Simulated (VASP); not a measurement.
For cubic CsF (rock salt), VASP 6.6.1 with PBEsol GGA, VASP's PBE PAW potentials (set 64) gives ε∞ = 2.42, a static ε₀ = 9.42 and a transverse optical mode at 120 cm⁻¹.

Problem. Estimate the longitudinal optical frequency at Γ.

Solution. By the Lyddane-Sachs-Teller relation, ω_LO = ω_TO √(ε₀/ε∞) = 120 × √(9.42/2.42) = 237 cm⁻¹.

Measured: ε∞ 2.16 at 297 K (computed value off by +11.8 %), as given by H. H. Li, Journal of Physical and Chemical Reference Data (1976), doi:10.1063/1.555536 [long-wavelength limit of the electronic terms of a dispersion formula fitted to measured refractive indices over 0.15-30.0 um; lattice terms left out].

The compound is CsF in the rock salt structure. It was relaxed first.
